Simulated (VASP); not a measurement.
# NbB2 (P6mm) in VASP: single point with PBEsol

Aim: the single point of NbB2 with PBEsol.

Program: VASP 6.6.1. These are calculated values, not measurements. Logs are shortened: lines on timing, memory, paths and dates and some standing lists are left out, and cuts for length are marked.

## Step 1: The cell of the first run

The structure is hexagonal, space group P6mm (No. 183). The conventional cell has a = 3.086 Å, b = 3.086 Å, c = 3.306 Å, α = 90.00°, β = 90.00°, γ = 120.00°. Within 3.4 Å of Nb (site symmetry 6mm) lie 12 B at 2.41 to 2.45 Å and 8 Nb at 3.09 to 3.31 Å. Within 2.5 Å of B (site symmetry 3m) lie 3 B at 1.78 Å and 6 Nb at 2.41 to 2.45 Å.

## Step 2: Single point, PBEsol

Contents of INCAR:

```
SYSTEM = NbB2
  PREC = Accurate
  ENCUT = 500
  EDIFF = 1E-6
  ISMEAR = -1
  SIGMA = 0.05
  LREAL = .FALSE.
  LASPH = .TRUE.
  NELM = 120
  ALGO = Normal
  ISIF = 2
  LWAVE = .FALSE.
  LCHARG = .FALSE.
  GGA = PS
  NBANDS = 16
  GGA_COMPAT = .FALSE.
```

Contents of KPOINTS:

```
regular mesh
0
G
  10 10 8
  0 0 0
```

Contents of POSCAR:

```
NbB2
1.0
    3.0860000000      0.0000000000      0.0000000000
   -1.5430000000      2.6725544000      0.0000000000
    0.0000000000      0.0000000000      3.3060000000
Nb B
1 2
Direct
    0.0000000000      0.0000000000     -0.0075620085
    0.3333333327      0.6666666654      0.5000000000
    0.6666666673      0.3333333346      0.5000000000
```

Potentials or basis: VASP PAW PBE potentials, release 64 (Nb_sv, B).

Launch:

```sh
$ cat potpaw_PBE.64/Nb_sv/POTCAR potpaw_PBE.64/B/POTCAR > POTCAR
$ mpirun -np 1 vasp_std > vasp.out
```

OUTCAR:

```text
SYSTEM = NbB2
   PREC = Accurate
   ENCUT = 500
   EDIFF = 1E-6
   ISMEAR = -1
   LREAL = .FALSE.
   LASPH = .TRUE.
   NELM = 120
   ISIF = 2
   GGA = PS

 ion  position               nearest neighbor table
   1  0.000  0.000  0.992-   2 2.41   3 2.41   2 2.41   3 2.41   3 2.41   2 2.41   2 2.45   3 2.45
                             3 2.45   3 2.45   2 2.45   2 2.45
   2  0.333  0.667  0.500-   3 1.78   3 1.78   3 1.78   1 2.41   1 2.41   1 2.41   1 2.45   1 2.45
                             1 2.45
   3  0.667  0.333  0.500-   2 1.78   2 1.78   2 1.78   1 2.41   1 2.41   1 2.41   1 2.45   1 2.45
                             1 2.45

  LATTYP: Found a hexagonal cell.
 ALAT       =     3.0860000000
 C/A-ratio  =     1.0712896954

  Lattice vectors:

 A1 = (   3.0860000000,   0.0000000000,   0.0000000000)
 A2 = (  -1.5430000000,   2.6725544000,   0.0000000000)
 A3 = (   0.0000000000,   0.0000000000,   3.3060000000)

Analysis of symmetry for initial positions (statically):
=====================================================================
 Subroutine PRICEL returns:
 Original cell was already a primitive cell.

 Routine SETGRP: Setting up the symmetry group for a
 hexagonal supercell.

 Subroutine GETGRP returns: Found 12 space group operations
 (whereof 12 operations were pure point group operations)
 out of a pool of 24 trial point group operations.

The static configuration has the point symmetry C_6v.

Analysis of symmetry for dynamics (positions and initial velocities):
=====================================================================
 Subroutine PRICEL returns:
 Original cell was already a primitive cell.

 Routine SETGRP: Setting up the symmetry group for a
 hexagonal supercell.

 Subroutine GETGRP returns: Found 12 space group operations
 (whereof 12 operations were pure point group operations)
 out of a pool of 24 trial point group operations.

The dynamic configuration has the point symmetry C_6v.

 Subroutine INISYM returns: Found 12 space group operations
 (whereof 12 operations are pure point group operations),
 and found     1 'primitive' translations

----------------------------------------------------------------------------------------

                                     Primitive cell

  volume of cell :      27.2662

  direct lattice vectors                    reciprocal lattice vectors
     3.086000000  0.000000000  0.000000000     0.324044070  0.187086931  0.000000000
    -1.543000000  2.672554400  0.000000000     0.000000000  0.374173862  0.000000000
     0.000000000  0.000000000  3.306000000     0.000000000  0.000000000  0.302480339

  length of vectors
     3.086000000  3.086000003  3.306000000     0.374173862  0.374173862  0.302480339

  position of ions in fractional coordinates (direct lattice)
     0.000000000  0.000000000  0.992437991
     0.333333333  0.666666665  0.500000000
     0.666666667  0.333333335  0.500000000

  ion indices of the primitive-cell ions
   primitive index   ion index
                 1           1
                 2           2
                 3           3

----------------------------------------------------------------------------------------

 KPOINTS: regular mesh

Automatic generation of k-mesh.
 Grid dimensions read from file:
 generate k-points for:   10   10    8

 Generating k-lattice:

  Cartesian coordinates                     Fractional coordinates (reciprocal lattice)
     0.032404407  0.018708693  0.000000000     0.100000000 -0.000000000  0.000000000
     0.000000000  0.037417386  0.000000000     0.000000000  0.100000000  0.000000000
     0.000000000  0.000000000  0.037810042     0.000000000  0.000000000  0.125000000

  Length of vectors
     0.037417386  0.037417386  0.037810042

  Shift w.r.t. Gamma in fractional coordinates (k-lattice)
     0.000000000  0.000000000  0.000000000

 Subroutine IBZKPT returns following result:
 ===========================================

 Found     70 irreducible k-points:

 Following reciprocal coordinates:
            Coordinates               Weight
  0.000000  0.000000  0.000000      1.000000
  0.100000  0.000000  0.000000      6.000000
  0.200000  0.000000  0.000000      6.000000
  0.300000  0.000000  0.000000      6.000000
  0.400000 -0.000000  0.000000      6.000000
  0.500000  0.000000  0.000000      3.000000
[... 16 lines left out ...]
  0.300000  0.100000  0.125000     24.000000
  0.400000  0.100000  0.125000     24.000000
 [... further k-points ...]
   k-points           NKPTS =     70   k-points in BZ     NKDIM =     70   number of bands    NBANDS=     16
   number of dos      NEDOS =    301   number of ions     NIONS =      3
   total plane-waves  NPLWV =  13824
   dimension x,y,z NGX =    24 NGY =   24 NGZ =   24
   dimension x,y,z NGXF=    48 NGYF=   48 NGZF=   48
   ions per type =               1   2
   NGX,Y,Z   is equivalent  to a cutoff of  12.93, 12.93, 12.07 a.u.
   NGXF,Y,Z  is equivalent  to a cutoff of  25.86, 25.86, 24.14 a.u.
 SYSTEM =  NbB2
   PREC   = accura    normal or accurate (medium, high low for compatibility)
   ISTART =      0    job   : 0-new  1-cont  2-samecut
   ICHARG =      2    charge: 1-file 2-atom 10-const
   ISPIN  =      1    spin polarized calculation?
   LNONCOLLINEAR =      F non collinear calculations
   LSORBIT =      F    spin-orbit coupling
   LASPH  =      T    aspherical Exc in radial PAW
   ENCUT  =  500.0 eV  36.75 Ry    6.06 a.u.   5.63  5.63  6.03*2*pi/ulx,y,z
   NELM   =    120;   NELMIN=  2; NELMDL= -5     # of ELM steps
   EDIFF  = 0.1E-05   stopping-criterion for ELM
   LREAL  =      F    real-space projection
   EDIFFG = 0.1E-04   stopping-criterion for IOM
   NSW    =      0    number of steps for IOM
   IBRION =     -1    ionic relax: 0-MD 1-quasi-New 2-CG
   NFREE  =      0    steps in history (QN), initial steepest desc. (CG)
   ISIF   =      2    stress and relaxation
   ISYM   =      2    0-nonsym 1-usesym 2-fastsym
   POTIM  = 0.5000    time-step for ionic-motion
   TEBEG  =    0.0;   TEEND  =   0.0 temperature during run
   PSTRESS=    0.0 pullay stress
   NELECT =      19.0000    total number of electrons
   NUPDOWN=      -1.0000    fix difference up-down
   EMIN   =  10.00;   EMAX   =-10.00  energy-range for DOS
   EFERMI =   0.00;   METHOD = LEGACY
   ISMEAR =    -1;   SIGMA  =   0.05  broadening in eV -4-tet -1-fermi 0-gaus
   EFERMI_NEDOS =   21; number of points for ismear=-14 and -15
   IALGO  =     38    algorithm
   IMIX   =      4    mixing-type and parameters
     AMIX     =   0.40;   BMIX     =  1.00
     AMIX_MAG =   1.60;   BMIX_MAG =  1.00
  volume/ion in A,a.u.               =       9.09        61.33
  Fermi-wavevector in a.u.,A,eV,Ry     =   1.451390  2.742730 28.661138  2.106534
  Thomas-Fermi vector in A             =   2.568893
   LORBIT       =      0    0 simple, 1 ext, 2 COOP (PROOUT), +10 PAW based schemes
   GGA     = PS    functional components
   LHFCALC =     F    Hartree Fock is set to
   AEXX    =    0.0000 exact exchange contribution
   IVDW    =     0    specifies the selected vdW correction
   LEPSILON=     F    determine dielectric tensor
   LRPA    =     F    only Hartree local field effects (RPA)
 non-spin polarized calculation
  energy-cutoff  :      500.00
  volume of cell :       27.27
 maximum number of plane-waves:       721
 NGX is ok and might be reduce to    24
   NGX = 11   NGY = 11   NGZ = 13

 number of electron      19.0000002 magnetization

 Free energy of the ion-electron system (eV)
  ---------------------------------------------------
  ext. energy  EPLUGINS =         0.00000000
  ---------------------------------------------------
  free energy    TOTEN  =       -27.40282051 eV

  energy without entropy =      -27.39277879  energy(sigma->0) =      -27.39779965

 E-fermi :  12.6065     XC(G=0): -13.2430

 val. band max:       12.5901448927   @ k =   0.2000   0.1000   0.3750
 cond. band min:      12.6590323553   @ k =   0.0000   0.0000   0.3750
 fundamental gap:      0.0688874626
 Fermi energy:        12.6064765296

 k-point     1 :       0.0000    0.0000    0.0000
  band No.  band energies     occupation
      1     -43.0099      2.00000
      2     -19.2339      2.00000
      3     -18.7521      2.00000
      4     -18.7521      2.00000
      5      -1.7200      2.00000
      6       8.2435      2.00000
[... 8 lines left out ...]
     15      16.9764      0.00000
     16      17.1088      0.00000

 k-point     2 :       0.1000    0.0000    0.0000
  band No.  band energies     occupation
      1     -43.0009      2.00000
      2     -19.2208      2.00000
      3     -18.8314      2.00000
      4     -18.7698      2.00000
      5      -1.5125      2.00000
      6       7.7814      2.00000
[... 8 lines left out ...]
     15      17.8819      0.00000
     16      18.2933      0.00000

 k-point     3 :       0.2000    0.0000    0.0000
  band No.  band energies     occupation
      1     -42.9772      2.00000
      2     -19.1867      2.00000
      3     -19.0346      2.00000
      4     -18.8160      2.00000
      5      -0.9218      2.00000
      6       6.6209      2.00000
[... 8 lines left out ...]
     15      18.8830      0.00000
     16      19.8035      0.00000

 k-point     4 :       0.3000    0.0000    0.0000
  band No.  band energies     occupation
      1     -42.9476      2.00000
      2     -19.2775      2.00000
      3     -19.1441      2.00000
      4     -18.8724      2.00000
      5      -0.0239      2.00000
      6       5.2573      2.00000
[... 8 lines left out ...]
     15      19.4282      0.00000
     16      22.2329      0.00000
[... 324 lines left out ...]
 k-point    22 :       0.2000    0.1000    0.1250
  band No.  band energies     occupation
      1     -42.9545      2.00000
      2     -19.2142      2.00000
      3     -19.1660      2.00000
      4     -18.8677      2.00000
      5      -0.1870      2.00000
      6       5.8967      2.00000
[... 8 lines left out ...]
     15      19.5793      0.00000
     16      20.8225      0.00000

 k-point    23 :       0.3000    0.1000    0.1250
  band No.  band energies     occupation
      1     -42.9277      2.00000
      2     -19.3691      2.00000
      3     -19.1708      2.00000
      4     -18.9327      2.00000
      5       0.7667      2.00000
      6       4.5247      2.00000
[... 8 lines left out ...]
     15      19.9426      0.00000
     16      22.4605      0.00000

 k-point    24 :       0.4000    0.1000    0.1250
  band No.  band energies     occupation
      1     -42.9111      2.00000
      2     -19.4900      2.00000
      3     -19.1457      2.00000
      4     -18.9725      2.00000
      5       1.9005      2.00000
      6       3.1763      2.00000
[... 8 lines left out ...]
     15      20.6765      0.00000
     16      22.0010      0.00000

 [... further k-points ...]

------------------------ aborting loop because EDIFF is reached ----------------------------------------

  FORCE on cell =-STRESS in cart. coord.  units (eV):
  Direction    XX          YY          ZZ          XY          YZ          ZX
  --------------------------------------------------------------------------------------
  -------------------------------------------------------------------------------------
  Total        0.2118736      0.2118736     -0.2218393      0.0000000      0.0000000      0.0000000
  in kB       12.4497902     12.4497902    -13.0353793      0.0000000      0.0000000      0.0000000
  external PRESSURE =       3.9547337 kB  Pullay stress =       0.0000000 kB

 VOLUME and BASIS-vectors are now :
 -----------------------------------------------------------------------------
  energy-cutoff  :      500.00
  volume of cell :       27.27
      direct lattice vectors                 reciprocal lattice vectors
     3.086000000  0.000000000  0.000000000     0.324044070  0.187086931  0.000000000
    -1.543000000  2.672554400  0.000000000     0.000000000  0.374173862  0.000000000
     0.000000000  0.000000000  3.306000000     0.000000000  0.000000000  0.302480339

 POSITION                                       TOTAL-FORCE (eV/Angst)
 -----------------------------------------------------------------------------------
      0.00000      0.00000      3.28100         0.000000     -0.000000      0.395000
      0.00000      1.78170      1.65300        -0.000000      0.000000     -0.197500
      1.54300      0.89085      1.65300        -0.000000     -0.000000     -0.197500
 -----------------------------------------------------------------------------------
    total drift:                                0.000000      0.000000      0.000025

  FREE ENERGIE OF THE ION-ELECTRON SYSTEM (eV)
  ---------------------------------------------------
  free  energy   TOTEN  =       -27.4028205093 eV

  energy  without entropy=      -27.3927787939  energy(sigma->0) =      -27.39779965
```

Run time: 24 s. Hardware: 1 thread of Intel Xeon (Emerald Rapids), shared host; peak memory 0.15 GiB.

What came out:

| Quantity | Value |
| --- | --- |
| Free energy | -27.4028 eV |
| Pressure | 0.4 GPa |
| Largest force | 0.395 eV/Å |
| Band gap on the k mesh | zero (an odd number of electrons rules out a gap without spin polarisation) |

Forces on the atoms (eV/Å):
```
Nb   0.000  0.000  0.395
B    0.000  0.000 -0.198
B    0.000  0.000 -0.198
```

Caveat: the PAW data sets were made with another functional, which shifts forces and pressure a little; an odd number of electrons without spin polarisation forces a metal; a magnetic or distorted state may lie lower.

The gap in the log of VASP goes by the Fermi energy; the results here count the filled bands.